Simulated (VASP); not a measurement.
# Sr2LiOsO6 (Fm-3m) in VASP: single point with r2SCAN+D3(BJ)

Aim: the single point of Sr2LiOsO6 with r2SCAN+D3(BJ).

Everything below comes from runs of VASP 6.6.1. Logs are shortened: lines on timing, memory, paths and dates and some standing lists are left out, and cuts for length are marked.

**1. The cell of the first run**

It takes space group Fm-3m (No. 225, cubic). The conventional cell has a = 7.932 Å, b = 7.932 Å, c = 7.932 Å, α = 90.00°, β = 90.00°, γ = 90.00°. Within 2.7 Å of Li (site symmetry m-3m) lie 6 O at 2.06 Å. Within 3.7 Å of Sr (site symmetry -43m) lie 12 O at 2.81 Å and 4 Li at 3.43 Å and 4 Os at 3.43 Å. Os (site symmetry m-3m) has 6 O at 1.90 Å within 2.5 Å. O (site symmetry 4mm) has 1 Os at 1.90 Å and 1 Li at 2.06 Å within 2.5 Å.

**2. Single point, r2SCAN+D3(BJ)**

The input, POSCAR:

```
Sr2LiOsO6
1.0
    0.0000000000      3.9657690000      3.9657690000
    3.9657690000      0.0000000000      3.9657690000
    3.9657690000      3.9657690000      0.0000000000
Li Sr Os O
1 2 1 6
Direct
    0.5000000000      0.5000000000      0.5000000000
    0.2500000000      0.2500000000      0.2500000000
    0.7500000000      0.7500000000      0.7500000000
    0.0000000000      0.0000000000      0.0000000000
    0.7601100000      0.2398900000      0.2398900000
    0.2398900000      0.7601100000      0.7601100000
    0.2398900000      0.7601100000      0.2398900000
    0.7601100000      0.2398900000      0.7601100000
    0.2398900000      0.2398900000      0.7601100000
    0.7601100000      0.7601100000      0.2398900000
```

The input, INCAR.step1:

```
  PREC = Accurate
  ENCUT = 520
  ISMEAR = 1
  SIGMA = 0.15
  LREAL = F
  LASPH = T
  NELM = 60
  NBANDS = 44
  GGA = PE
  ALGO = Normal
  EDIFF = 1E-4
  LWAVE = T
  LCHARG = F
```

The input, INCAR.step2:

```
  PREC = Accurate
  ENCUT = 520
  EDIFF = 1E-6
  ISMEAR = 1
  SIGMA = 0.15
  LREAL = F
  LASPH = T
  NELM = 60
  ALGO = Normal
  ISIF = 2
  LWAVE = F
  LCHARG = F
  METAGGA = R2SCAN
  LMIXTAU = T
  IVDW = 12
  VDW_S6 = 1.0
  VDW_S8 = 0.78981345
  VDW_A1 = 0.49484001
  VDW_A2 = 5.73083694
  NBANDS = 44
  ISTART = 1
```

The input, KPOINTS:

```
Automatic mesh
0
Gamma
  6 6 6
```

Potentials or basis: VASP PAW PBE potentials, release 64 (Li_sv, Sr_sv, Os, O).

The run is started by

```
$ cat potpaw_PBE.64/Li_sv/POTCAR potpaw_PBE.64/Sr_sv/POTCAR potpaw_PBE.64/Os/POTCAR potpaw_PBE.64/O/POTCAR > POTCAR
$ cp INCAR.step1 INCAR
$ mpirun -np 1 vasp_std > vasp.out
$ cp INCAR.step2 INCAR
$ mpirun -np 1 vasp_std > vasp.out
```

OUTCAR:

```text
PREC = Accurate
   ENCUT = 520
   EDIFF = 1E-6
   ISMEAR = 1
   LREAL = F
   LASPH = T
   NELM = 60
   ISIF = 2
   METAGGA = R2SCAN
   IVDW = 12
   ISTART = 1
 IVDW          = 12

 ion  position               nearest neighbor table
   1  0.500  0.500  0.500-   5 2.06   6 2.06   7 2.06   8 2.06   9 2.06  10 2.06   2 3.43   2 3.43
                             2 3.43   3 3.43   2 3.43   3 3.43   3 3.43   3 3.43
   2  0.250  0.250  0.250-   5 2.81   8 2.81  10 2.81   6 2.81   7 2.81  10 2.81   6 2.81   8 2.81
                             9 2.81   5 2.81   7 2.81   9 2.81   1 3.43   4 3.43   4 3.43   4 3.43
   3  0.750  0.750  0.750-   6 2.81   8 2.81  10 2.81   5 2.81   7 2.81  10 2.81   5 2.81   8 2.81
                             9 2.81   6 2.81   7 2.81   9 2.81   4 3.43   1 3.43   1 3.43   4 3.43
   4  0.000  0.000  0.000-   5 1.90   6 1.90   7 1.90   8 1.90   9 1.90  10 1.90   3 3.43   3 3.43
                             2 3.43   3 3.43   3 3.43   2 3.43   2 3.43   2 3.43
   5  0.760  0.240  0.240-   4 1.90   1 2.06   3 2.81   2 2.81   3 2.81   2 2.81
   6  0.240  0.760  0.760-   4 1.90   1 2.06   3 2.81   3 2.81   2 2.81   2 2.81
   7  0.240  0.760  0.240-   4 1.90   1 2.06   3 2.81   2 2.81   3 2.81   2 2.81
   8  0.760  0.240  0.760-   4 1.90   1 2.06   3 2.81   3 2.81   2 2.81   2 2.81
   9  0.240  0.240  0.760-   4 1.90   1 2.06   3 2.81   2 2.81   3 2.81   2 2.81
  10  0.760  0.760  0.240-   4 1.90   1 2.06   3 2.81   3 2.81   2 2.81   2 2.81

  LATTYP: Found a face centered cubic cell.
 ALAT       =     7.9315380000

  Lattice vectors:

 A1 = (   0.0000000000,   3.9657690000,   3.9657690000)
 A2 = (   3.9657690000,   0.0000000000,   3.9657690000)
 A3 = (   3.9657690000,   3.9657690000,   0.0000000000)

Analysis of symmetry for initial positions (statically):
=====================================================================
 Subroutine PRICEL returns:
 Original cell was already a primitive cell.

 Routine SETGRP: Setting up the symmetry group for a
 face centered cubic supercell.

 Subroutine GETGRP returns: Found 48 space group operations
 (whereof 48 operations were pure point group operations)
 out of a pool of 48 trial point group operations.

The static configuration has the point symmetry O_h .

Analysis of symmetry for dynamics (positions and initial velocities):
=====================================================================
 Subroutine PRICEL returns:
 Original cell was already a primitive cell.

 Routine SETGRP: Setting up the symmetry group for a
 face centered cubic supercell.

 Subroutine GETGRP returns: Found 48 space group operations
 (whereof 48 operations were pure point group operations)
 out of a pool of 48 trial point group operations.

The dynamic configuration has the point symmetry O_h .

 Subroutine INISYM returns: Found 48 space group operations
 (whereof 48 operations are pure point group operations),
 and found     1 'primitive' translations

----------------------------------------------------------------------------------------

                                     Primitive cell

  volume of cell :     124.7419

  direct lattice vectors                    reciprocal lattice vectors
     0.000000000  3.965769000  3.965769000    -0.126078952  0.126078952  0.126078952
     3.965769000  0.000000000  3.965769000     0.126078952 -0.126078952  0.126078952
     3.965769000  3.965769000  0.000000000     0.126078952  0.126078952 -0.126078952

  length of vectors
     5.608444305  5.608444305  5.608444305     0.218375151  0.218375151  0.218375151

  position of ions in fractional coordinates (direct lattice)
     0.500000000  0.500000000  0.500000000
     0.250000000  0.250000000  0.250000000
     0.750000000  0.750000000  0.750000000
     0.000000000  0.000000000  0.000000000
     0.760110000  0.239890000  0.239890000
     0.239890000  0.760110000  0.760110000
     0.239890000  0.760110000  0.239890000
     0.760110000  0.239890000  0.760110000
     0.239890000  0.239890000  0.760110000
     0.760110000  0.760110000  0.239890000

  ion indices of the primitive-cell ions
   primitive index   ion index
                 1           1
                 2           2
                 3           3
                 4           4
                 5           5
                 6           6
                 7           7
                 8           8
                 9           9
                10          10

----------------------------------------------------------------------------------------

 KPOINTS: Automatic mesh

Automatic generation of k-mesh.
 Grid dimensions read from file:
 generate k-points for:    6    6    6

 Generating k-lattice:

  Cartesian coordinates                     Fractional coordinates (reciprocal lattice)
    -0.021013159  0.021013159  0.021013159     0.166666667  0.000000000  0.000000000
     0.021013159 -0.021013159  0.021013159     0.000000000  0.166666667  0.000000000
     0.021013159  0.021013159 -0.021013159     0.000000000  0.000000000  0.166666667

  Length of vectors
     0.036395858  0.036395858  0.036395858

  Shift w.r.t. Gamma in fractional coordinates (k-lattice)
     0.000000000  0.000000000  0.000000000

 Subroutine IBZKPT returns following result:
 ===========================================

 Found     16 irreducible k-points:

 Following reciprocal coordinates:
            Coordinates               Weight
  0.000000  0.000000  0.000000      1.000000
  0.166667  0.000000  0.000000      8.000000
  0.333333  0.000000  0.000000      8.000000
  0.500000  0.000000  0.000000      4.000000
  0.166667  0.166667  0.000000      6.000000
  0.333333  0.166667  0.000000     24.000000
[... 8 lines left out ...]
 -0.333333  0.333333  0.166667     24.000000
 -0.333333  0.500000  0.166667     12.000000
   k-points           NKPTS =     16   k-points in BZ     NKDIM =     16   number of bands    NBANDS=     44
   number of dos      NEDOS =    301   number of ions     NIONS =     10
   total plane-waves  NPLWV =  74088
   dimension x,y,z NGX =    42 NGY =   42 NGZ =   42
   dimension x,y,z NGXF=    84 NGYF=   84 NGZF=   84
   ions per type =               1   2   1   6
   NGX,Y,Z   is equivalent  to a cutoff of  12.45, 12.45, 12.45 a.u.
   NGXF,Y,Z  is equivalent  to a cutoff of  24.90, 24.90, 24.90 a.u.
 SYSTEM =  unknown system
   PREC   = accura    normal or accurate (medium, high low for compatibility)
   ISTART =      1    job   : 0-new  1-cont  2-samecut
   ICHARG =      0    charge: 1-file 2-atom 10-const
   ISPIN  =      1    spin polarized calculation?
   LNONCOLLINEAR =      F non collinear calculations
   LSORBIT =      F    spin-orbit coupling
   LASPH  =      T    aspherical Exc in radial PAW
   ENCUT  =  520.0 eV  38.22 Ry    6.18 a.u.  10.43 10.43 10.43*2*pi/ulx,y,z
   NELM   =     60;   NELMIN=  2; NELMDL=  0     # of ELM steps
   EDIFF  = 0.1E-05   stopping-criterion for ELM
   LREAL  =      F    real-space projection
   EDIFFG = 0.1E-04   stopping-criterion for IOM
   NSW    =      0    number of steps for IOM
   IBRION =     -1    ionic relax: 0-MD 1-quasi-New 2-CG
   NFREE  =      0    steps in history (QN), initial steepest desc. (CG)
   ISIF   =      2    stress and relaxation
   ISYM   =      2    0-nonsym 1-usesym 2-fastsym
   POTIM  = 0.5000    time-step for ionic-motion
   TEBEG  =    0.0;   TEEND  =   0.0 temperature during run
   PSTRESS=    0.0 pullay stress
   NELECT =      67.0000    total number of electrons
   NUPDOWN=      -1.0000    fix difference up-down
   EMIN   =  10.00;   EMAX   =-10.00  energy-range for DOS
   EFERMI =   0.00;   METHOD = LEGACY
   ISMEAR =     1;   SIGMA  =   0.15  broadening in eV -4-tet -1-fermi 0-gaus
   EFERMI_NEDOS =   21; number of points for ismear=-14 and -15
   IALGO  =     38    algorithm
   IMIX   =      4    mixing-type and parameters
     AMIX     =   0.40;   BMIX     =  1.00
     AMIX_MAG =   1.60;   BMIX_MAG =  1.00
  volume/ion in A,a.u.               =      12.47        84.18
  Fermi-wavevector in a.u.,A,eV,Ry     =   1.330748  2.514748 24.094409  1.770889
  Thomas-Fermi vector in A             =   2.459811
   LORBIT       =      0    0 simple, 1 ext, 2 COOP (PROOUT), +10 PAW based schemes
   METAGGA = R2SCAN    functional components
   LHFCALC =     F    Hartree Fock is set to
   AEXX    =    0.0000 exact exchange contribution
   IVDW    =    12    specifies the selected vdW correction
   LEPSILON=     F    determine dielectric tensor
   LRPA    =     F    only Hartree local field effects (RPA)
 non-spin polarized calculation
 Methfessel and Paxton  Order N= 1 SIGMA  =   0.15
  energy-cutoff  :      520.00
  volume of cell :      124.74
 maximum number of plane-waves:      3386
 NGX is ok and might be reduce to    42
   NGX = 21   NGY = 21   NGZ = 21

 number of electron      67.0000021 magnetization

 Free energy of the ion-electron system (eV)
  ---------------------------------------------------
  ext. energy  EPLUGINS =         0.00000000
  ---------------------------------------------------
  free energy    TOTEN  =      -143.41426366 eV

  energy without entropy =     -143.41155673  energy(sigma->0) =     -143.41336135

 E-fermi :   3.4528     XC(G=0): -11.3020

 val. band max:        3.4358665952   @ k =   0.5000   0.3333   0.1667
 cond. band min:       3.4902006418   @ k =  -0.3333   0.3333   0.0000
 fundamental gap:      0.0543340466
 Fermi energy:         3.4528498558

 k-point     1 :       0.0000    0.0000    0.0000
  band No.  band energies     occupation
      1     -41.7673      2.00000
      2     -31.9469      2.00000
      3     -31.8995      2.00000
      4     -16.7348      2.00000
      5     -15.7831      2.00000
      6     -15.7831      2.00000
[... 36 lines left out ...]
     43       9.7011      0.00000
     44       9.7011      0.00000
[... 664 lines left out ...]
      4     -16.7515      2.00000
      5     -16.1703      2.00000
      6     -15.8383      2.00000
[... 36 lines left out ...]
     43      10.9903      0.00000
     44      11.5086      0.00000

------------------------ aborting loop because EDIFF is reached ----------------------------------------

 Edisp (eV)   -0.99385

 E8    (eV) :    -0.3408

  FORCE on cell =-STRESS in cart. coord.  units (eV):
  Direction    XX          YY          ZZ          XY          YZ          ZX
  --------------------------------------------------------------------------------------
  -------------------------------------------------------------------------------------
  Total      -4.87070    -4.87070    -4.87070    -0.00000     0.00000    -0.00000
  in kB     -62.55896   -62.55896   -62.55896    -0.00000     0.00000    -0.00000
  external pressure =      -62.56 kB  Pullay stress =        0.00 kB

 VOLUME and BASIS-vectors are now :
 -----------------------------------------------------------------------------
  energy-cutoff  :      520.00
  volume of cell :      124.74
      direct lattice vectors                 reciprocal lattice vectors
     0.000000000  3.965769000  3.965769000    -0.126078952  0.126078952  0.126078952
     3.965769000  0.000000000  3.965769000     0.126078952 -0.126078952  0.126078952
     3.965769000  3.965769000  0.000000000     0.126078952  0.126078952 -0.126078952

 POSITION                                       TOTAL-FORCE (eV/Angst)
 -----------------------------------------------------------------------------------
      3.96577      3.96577      3.96577         0.000000     -0.000000     -0.000000
      1.98288      1.98288      1.98288         0.000000     -0.000000     -0.000000
      5.94865      5.94865      5.94865         0.000000     -0.000000     -0.000000
      0.00000      0.00000      0.00000         0.000000     -0.000000     -0.000000
      1.90270      3.96577      3.96577        -0.358875     -0.000000     -0.000000
      6.02884      3.96577      3.96577         0.358875     -0.000000     -0.000000
      3.96577      1.90270      3.96577         0.000000     -0.358875     -0.000000
      3.96577      6.02884      3.96577         0.000000      0.358875     -0.000000
      3.96577      3.96577      1.90270         0.000000     -0.000000     -0.358875
      3.96577      3.96577      6.02884         0.000000     -0.000000      0.358875
 -----------------------------------------------------------------------------------
    total drift:                                0.000000      0.000000      0.000000

  FREE ENERGIE OF THE ION-ELECTRON SYSTEM (eV)
  ---------------------------------------------------
  free  energy   TOTEN  =      -144.4081147974 eV

  energy  without entropy=     -144.4054078645  energy(sigma->0) =     -144.40721249
```

It took 5.9 min on 1 thread of Intel Xeon Platinum 8375C at 2.90GHz (Ice Lake), shared host; peak memory 0.35 GiB.

Results:

| Quantity | Value |
| --- | --- |
| Free energy | -144.4081 eV |
| Largest force | 0.359 eV/Å |
| Band gap on the k mesh | zero (an odd number of electrons rules out a gap without spin polarisation) |
| Dispersion energy per atom | -0.099 eV |

Forces on the atoms (eV/Å):
```
Li   0.000  0.000  0.000
Sr   0.000  0.000  0.000
Sr   0.000  0.000  0.000
Os   0.000  0.000  0.000
O   -0.359  0.000  0.000
O    0.359  0.000  0.000
O    0.000 -0.359  0.000
O    0.000  0.359  0.000
O    0.000  0.000 -0.359
O    0.000  0.000  0.359
```

Caveat: the cutoff is under 1.25 times the usual one of these potentials, so pressure, stress and relaxed cells hold a basis-set (Pulay) error; the PAW data sets were made with another functional, which shifts forces and pressure a little; spin-orbit coupling is left out, which moves the levels of the heavy elements; an odd number of electrons without spin polarisation forces a metal; a magnetic or distorted state may lie lower.
